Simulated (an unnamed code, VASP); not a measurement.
# Cross-check of GeSe between VASP and the unnamed code, part 2 of 2

Aim: how closely do two programs agree when they are given the same cell, functional and k mesh? Of the first pair: The structure shown is the start of the unnamed-code relaxation below; VASP solves that cell, so the two are compared at the walk's first step.

VASP 6.6.1 and the unnamed code.

So far. Step 3 (VASP: single point, PBE with D3(BJ), start cell, pair 1): The run ends at a pressure of -2.97 GPa, with forces up to 0.11 eV/Å.

## 6. VASP: single point, PBE with D3(BJ), cell relaxed in part, pair 2

Level of this step: PBE with D3(BJ); plane waves and PAW (Ge_d, Se) (VASP).

The same cell, functional, mesh and smearing now go to VASP, with its own data sets.

The input, INCAR:

```
SYSTEM = GeSe
PREC = Accurate
ENCUT = 500
EDIFF = 1E-06
NELM = 120
ISMEAR = 0
SIGMA = 0.02
LREAL = .FALSE.
ALGO = Normal
GGA = PE
IVDW = 12
NBANDS = 49
LORBIT = 11
LWAVE = .FALSE.
LCHARG = .FALSE.
ISIF = 2
LASPH = .TRUE.
GGA_COMPAT = .FALSE.
EFERMI = MIDGAP
KPAR = 2
```

The input, POSCAR:

```
GeSe
1.0
   11.2490177052      0.0000000000      0.0000000000
    0.0000000000      3.8845697578      0.0000000000
    0.0000000000      0.0000000000      4.5651982755
Ge Se
4 4
Direct
    0.1273653513      0.7500000000      0.8772147700
    0.6273653513      0.7500000000      0.6227852300
    0.3726346487      0.2500000000      0.3772147700
    0.8726346487      0.2500000000      0.1227852300
    0.8521779403      0.7500000000      0.5006953322
    0.3521779403      0.7500000000      0.9993046678
    0.6478220597      0.2500000000      0.0006953322
    0.1478220597      0.2500000000      0.4993046678
```

The input, KPOINTS:

```
Automatic mesh
0
Gamma
4 8 8
0 0 0
```

Potentials, in the order of the species: Ge_d and Se (PBE family, release 64).

Started as:

```sh
$ mpirun -np 2 vasp_std
```

Numbers of over 12 decimals in the logs are rounded to 6 here.

The program printed:

```text
[... set-up lines as in an earlier step ...]
 entering main loop
       N       E                     dE             d eps       ncg     rms          rms(c)
DAV:   1     0.893186424961E+03    0.89319E+03   -0.35846E+04  9269   0.328E+03
DAV:   2     0.140950172872E+03   -0.75224E+03   -0.72293E+03  7366   0.927E+02
DAV:   3    -0.208867373063E+02   -0.16184E+03   -0.15452E+03  8523   0.221E+02
DAV:   4    -0.338683938363E+02   -0.12982E+02   -0.12775E+02  8769   0.692E+01
[...]
DAV:  11    -0.338757926851E+02   -0.39818E-04   -0.71051E-05  9514   0.585E-02    0.137E-02
DAV:  12    -0.338757883397E+02    0.43454E-05   -0.13533E-05  7377   0.189E-02    0.333E-03
DAV:  13    -0.338757890128E+02   -0.67310E-06   -0.27713E-06  6414   0.951E-03
   1 F= -.36623634E+02 E0= -.36623634E+02  d E =0.000000E+00
```

From OUTCAR (step 6):

```text
 Edisp (eV)   -2.74784

  Total      -2.71234    -2.72426    -2.72532     0.00000     0.00000     0.00000
  in kB     -21.78399   -21.87970   -21.88826     0.00000     0.00000     0.00000
  external pressure =      -21.85 kB  Pullay stress =        0.00 kB

 POSITION                                       TOTAL-FORCE (eV/Angst)
 -----------------------------------------------------------------------------------
      1.43274      2.91343      4.00466        -0.013134      0.000000      0.011586
      7.05724      2.91343      2.84314        -0.013134      0.000000     -0.011586
      4.19177      0.97114      1.72206         0.013134      0.000000      0.011586
      9.81628      0.97114      0.56054         0.013134     -0.000000     -0.011586
      9.58616      2.91343      2.28577         0.007908      0.000000      0.010798
      3.96166      2.91343      4.56202         0.007908     -0.000000     -0.010798
      7.28736      0.97114      0.00317        -0.007908     -0.000000      0.010798
      1.66285      0.97114      2.27942        -0.007908      0.000000     -0.010798
 -----------------------------------------------------------------------------------
    total drift:                                0.000000     -0.000000      0.000000

  FREE ENERGIE OF THE ION-ELECTRON SYSTEM (eV)
  ---------------------------------------------------
  free  energy   TOTEN  =       -36.6236336002 eV

  energy  without entropy=      -36.6236336002  energy(sigma->0) =      -36.62363360

[... 1 part as in an earlier step ...]

[... 2 further parts left out ...]
[key lines of the parts left out:]
E-fermi :   3.9647
```

The run ends at a pressure of -2.19 GPa, with forces up to 0.018 eV/Å.

## 7. Comparison

What differs besides the data sets and the points named for the pairs above, as far as they apply: the data sets hold 120 valence electrons in the unnamed code (on its PAW soft_1 files) and 80 in VASP; the cutoff is 420 eV in the unnamed code and 500 eV in VASP; the unnamed code's pressure holds a Pulay correction, VASP's none. Total energies have different zeros and are not compared.

The two programs side by side:

```csv
quantity,unnamed code,VASP,difference
pressure (GPa),-2.19,-2.19,-0.01
gap on the k mesh (eV),0.966,0.959,+0.006
```

The largest component of a force difference here is 13 meV/Å. A gap on the mesh is an upper bound, since the band edges may lie between its points.

## 8. The unnamed code: relaxation, PBE with D3(BJ)

The two programs are compared at the cell with which this relaxation starts, whose forces are those of its first step. The cell compared in this pair holds 173.14 Å³, against 199.49 Å³ for the pair before.

The structure compared here is the start of the unnamed-code relaxation; VASP solves that cell, so the two are compared at the walk's first step.

The input, input.yaml:

```yaml
crystal:
  lattice:
    - [10.641645778, 0.0, 0.0]
    - [0.0, 3.8207491402, 0.0]
    - [0.0, 0.0, 4.258354462]
  atoms:
    - { symbol: Ge, position: [0.1207298829, 0.75, 0.8953192721] }
    - { symbol: Ge, position: [0.6207298829, 0.75, 0.6046807279] }
    - { symbol: Ge, position: [0.3792701171, 0.25, 0.3953192721] }
    - { symbol: Ge, position: [0.8792701171, 0.25, 0.1046807279] }
    - { symbol: Se, position: [0.856506197, 0.75, 0.5027772544] }
    - { symbol: Se, position: [0.356506197, 0.75, -0.0027772544] }
    - { symbol: Se, position: [0.643493803, 0.25, 1.0027772544] }
    - { symbol: Se, position: [0.143493803, 0.25, 0.4972227456] }
kpoints:
  mp_grid: { grid: [4, 8, 8] }
hamiltonian:
  xc: pbe
  dispersion: d3bj
  pseudopotentials: { kind: paw, paw: { folder: soft_1 } }
scf:
  occupations: { method: gaussian, width: 0.02 }
output:
  forces: true
  stress: true
  eigenvalues: true
relax:
  adjacent_minimum: "off"
  f_tol: 0.001
  max_steps: 60
  cell: { stress_tol: 0.01, fix: [volume] }
```

Started as:

```sh
$ dft run input.yaml --threads 4 --pin off --max-ram 16384MiB --backend cpu --events-out ev --progress --plain --runs-dir out
```

The program printed:

```text
[...]
Crystal: 8 atoms, lattice volume = 173.141 Å³
Basis set: ecut = 420 eV, 3389 PW (Γ), exchange–correlation on 144×54×60 points (8 copies of the dense FFT grid, shifted against one another)
Bands: 72, of which v1, the nominal top of the filled ones, is band 60 counted from 1 (59 counted from 0)
Symmetry: 8 space group operations
[...]
k-points: 75 of 256
[...]
atoms:
    - { symbol: Ge, position: [0.118744, 0.750000, 0.898009] }
    - { symbol: Ge, position: [0.618744, 0.750000, 0.601991] }
    - { symbol: Ge, position: [0.381256, 0.25, 0.398009] }
    - { symbol: Ge, position: [0.881256, 0.25, 0.101991] }
    - { symbol: Se, position: [0.856605, 0.750000, 0.505196] }
    - { symbol: Se, position: [0.356605, 0.750000, -0.0051959] }
    - { symbol: Se, position: [0.643395, 0.25, 1.005196] }
    - { symbol: Se, position: [0.143395, 0.25, 0.494804] }
[key lines of the parts left out:]
SCF converged after 10 iterations
Free energy (F): -39060.772122 eV
Fermi energy:    9.554421 eV
P = ⅓ Tr σ = 2.6885 GPa (26.885 kbar)
```

The job ended after 2.1 min (4 threads of Arm Neoverse V2, shared host; peak memory 1 GiB).

## 9. VASP: single point, PBE with D3(BJ), start cell, pair 3

The same cell, functional, mesh and smearing now go to VASP, with its own data sets.

Edit INCAR of step 6 so:

```diff
@@ -2,3 +2,3 @@
 PREC = Accurate
-ENCUT = 500
+ENCUT = 410
 EDIFF = 1E-06
```

The input, POSCAR:

```
GeSe
1.0
   10.6416460000      0.0000000000      0.0000000000
    0.0000000000      3.8207490000      0.0000000000
    0.0000000000      0.0000000000      4.2583540000
Ge Se
4 4
Direct
    0.1207299134      0.7500000654      0.8953194121
    0.6207299134      0.7500000654      0.6046808227
    0.3792700866      0.2499999346      0.3953194121
    0.8792700866      0.2499999346      0.1046808227
    0.8565062209      0.7500000654      0.5027773642
    0.3565062209      0.7500000654      0.9972226358
    0.6434937791      0.2499999346      0.0027773642
    0.1434937791      0.2499999346      0.4972228706
```

KPOINTS is that of step 6.

Started as:

```sh
$ mpirun -np 2 vasp_std
```

The program printed:

```text
[... set-up lines as in an earlier step ...]
 entering main loop
       N       E                     dE             d eps       ncg     rms          rms(c)
DAV:   1     0.834355561795E+03    0.83436E+03   -0.31915E+04  9226   0.316E+03
DAV:   2     0.128423246432E+03   -0.70593E+03   -0.67639E+03  7350   0.870E+02
DAV:   3    -0.221184919352E+02   -0.15054E+03   -0.14366E+03  8490   0.211E+02
DAV:   4    -0.335625627448E+02   -0.11444E+02   -0.11244E+02  8831   0.650E+01
[...]
DAV:  11    -0.336129979035E+02   -0.24396E-04   -0.40530E-05  9831   0.495E-02    0.849E-03
DAV:  12    -0.336129960717E+02    0.18317E-05   -0.69427E-06  7935   0.166E-02    0.332E-03
DAV:  13    -0.336129960656E+02    0.61009E-08   -0.14520E-06  5363   0.618E-03
   1 F= -.36494710E+02 E0= -.36494710E+02  d E =-.118862E-59
```

From OUTCAR (step 9):

```text
 Edisp (eV)   -2.88171

  Total       3.84625     3.86980     3.62957     0.00000    -0.00000     0.00000
  in kB      35.59176    35.80969    33.58664     0.00000    -0.00000     0.00000
  external pressure =       35.00 kB  Pullay stress =        0.00 kB

 POSITION                                       TOTAL-FORCE (eV/Angst)
 -----------------------------------------------------------------------------------
      1.28477      2.86556      3.81259        -0.146845      0.000000      0.107905
      6.60559      2.86556      2.57495        -0.146845     -0.000000     -0.107905
      4.03606      0.95519      1.68341         0.146845      0.000000      0.107905
      9.35688      0.95519      0.44577         0.146845     -0.000000     -0.107905
      9.11464      2.86556      2.14100         0.082054      0.000000      0.099472
      3.79381      2.86556      4.24653         0.082054     -0.000000     -0.099472
      6.84783      0.95519      0.01183        -0.082054      0.000000      0.099472
      1.52701      0.95519      2.11735        -0.082054     -0.000000     -0.099472
 -----------------------------------------------------------------------------------
    total drift:                               -0.000408      0.000891     -0.000187

  FREE ENERGIE OF THE ION-ELECTRON SYSTEM (eV)
  ---------------------------------------------------
  free  energy   TOTEN  =       -36.4947097451 eV

  energy  without entropy=      -36.4947097451  energy(sigma->0) =      -36.49470975

[... 1 part as in an earlier step ...]

[... 2 further parts left out ...]
[key lines of the parts left out:]
E-fermi :   5.3072
```

The run ends at a pressure of 3.50 GPa, with forces up to 0.18 eV/Å.

## 10. Side by side

What differs besides the data sets and the points named for the pairs above, as far as they apply: the data sets hold 120 valence electrons in the unnamed code (on its PAW soft_1 files) and 80 in VASP. Total energies have different zeros and are not compared.

Forces (eV/Å; atoms numbered as in POSCAR):

```csv
atom,"unnamed code x, y, z","VASP x, y, z"
Ge1,"-0.132, 0.000, 0.096","-0.147, 0.000, 0.108"
Ge2,"-0.132, 0.000, -0.096","-0.147, 0.000, -0.108"
Ge3,"0.132, 0.000, 0.096","0.147, 0.000, 0.108"
Ge4,"0.132, 0.000, -0.096","0.147, 0.000, -0.108"
Se5,"0.073, 0.000, 0.088","0.082, 0.000, 0.099"
Se6,"0.073, 0.000, -0.088","0.082, 0.000, -0.099"
Se7,"-0.073, 0.000, 0.088","-0.082, 0.000, 0.099"
Se8,"-0.073, 0.000, -0.088","-0.082, 0.000, -0.099"
```

The forces differ by 9.9 meV/Å r.m.s., which is 10.9 % of the r.m.s. force of 0.091 eV/Å (both taken over all components).

## 11. Summary of results

* r.m.s. force difference (single point, PBE with D3(BJ), start cell, pair 1): 9.2 meV/Å
* difference in gap on the k mesh (single point, PBE with D3(BJ), cell relaxed in part, pair 2): 0.0063 eV
* r.m.s. force difference (single point, PBE with D3(BJ), cell relaxed in part, pair 2): 9.0 meV/Å
* r.m.s. force difference (single point, PBE with D3(BJ), start cell, pair 3): 9.9 meV/Å

**Reading.** The r.m.s. force difference is 9.9 meV/Å (single point, PBE with D3(BJ), start cell, pair 3), within the 12 meV/Å picked in this series as the mark of a large difference. The data sets hold unlike numbers of valence electrons (120 in the unnamed code and 80 in VASP), so part of the differences may come from the potentials. How closely two codes agree says nothing of how well the functional describes the real material.

[Lines on the potential files, build, host, timing and source positions are cut from VASP's logs without a mark.]

[Logs are printed without paths, hosts, clocks, repeated set-up lines and the standing remarks that a program may print on its own settings, such as how far it seeks lower states.]

[Hosts, paths, dates, database ids (printed as entryN), source tags and the programs' standing remarks are cut or masked in the printed files.]

[VASP runs that did not converge can be left out without a line of their own.]
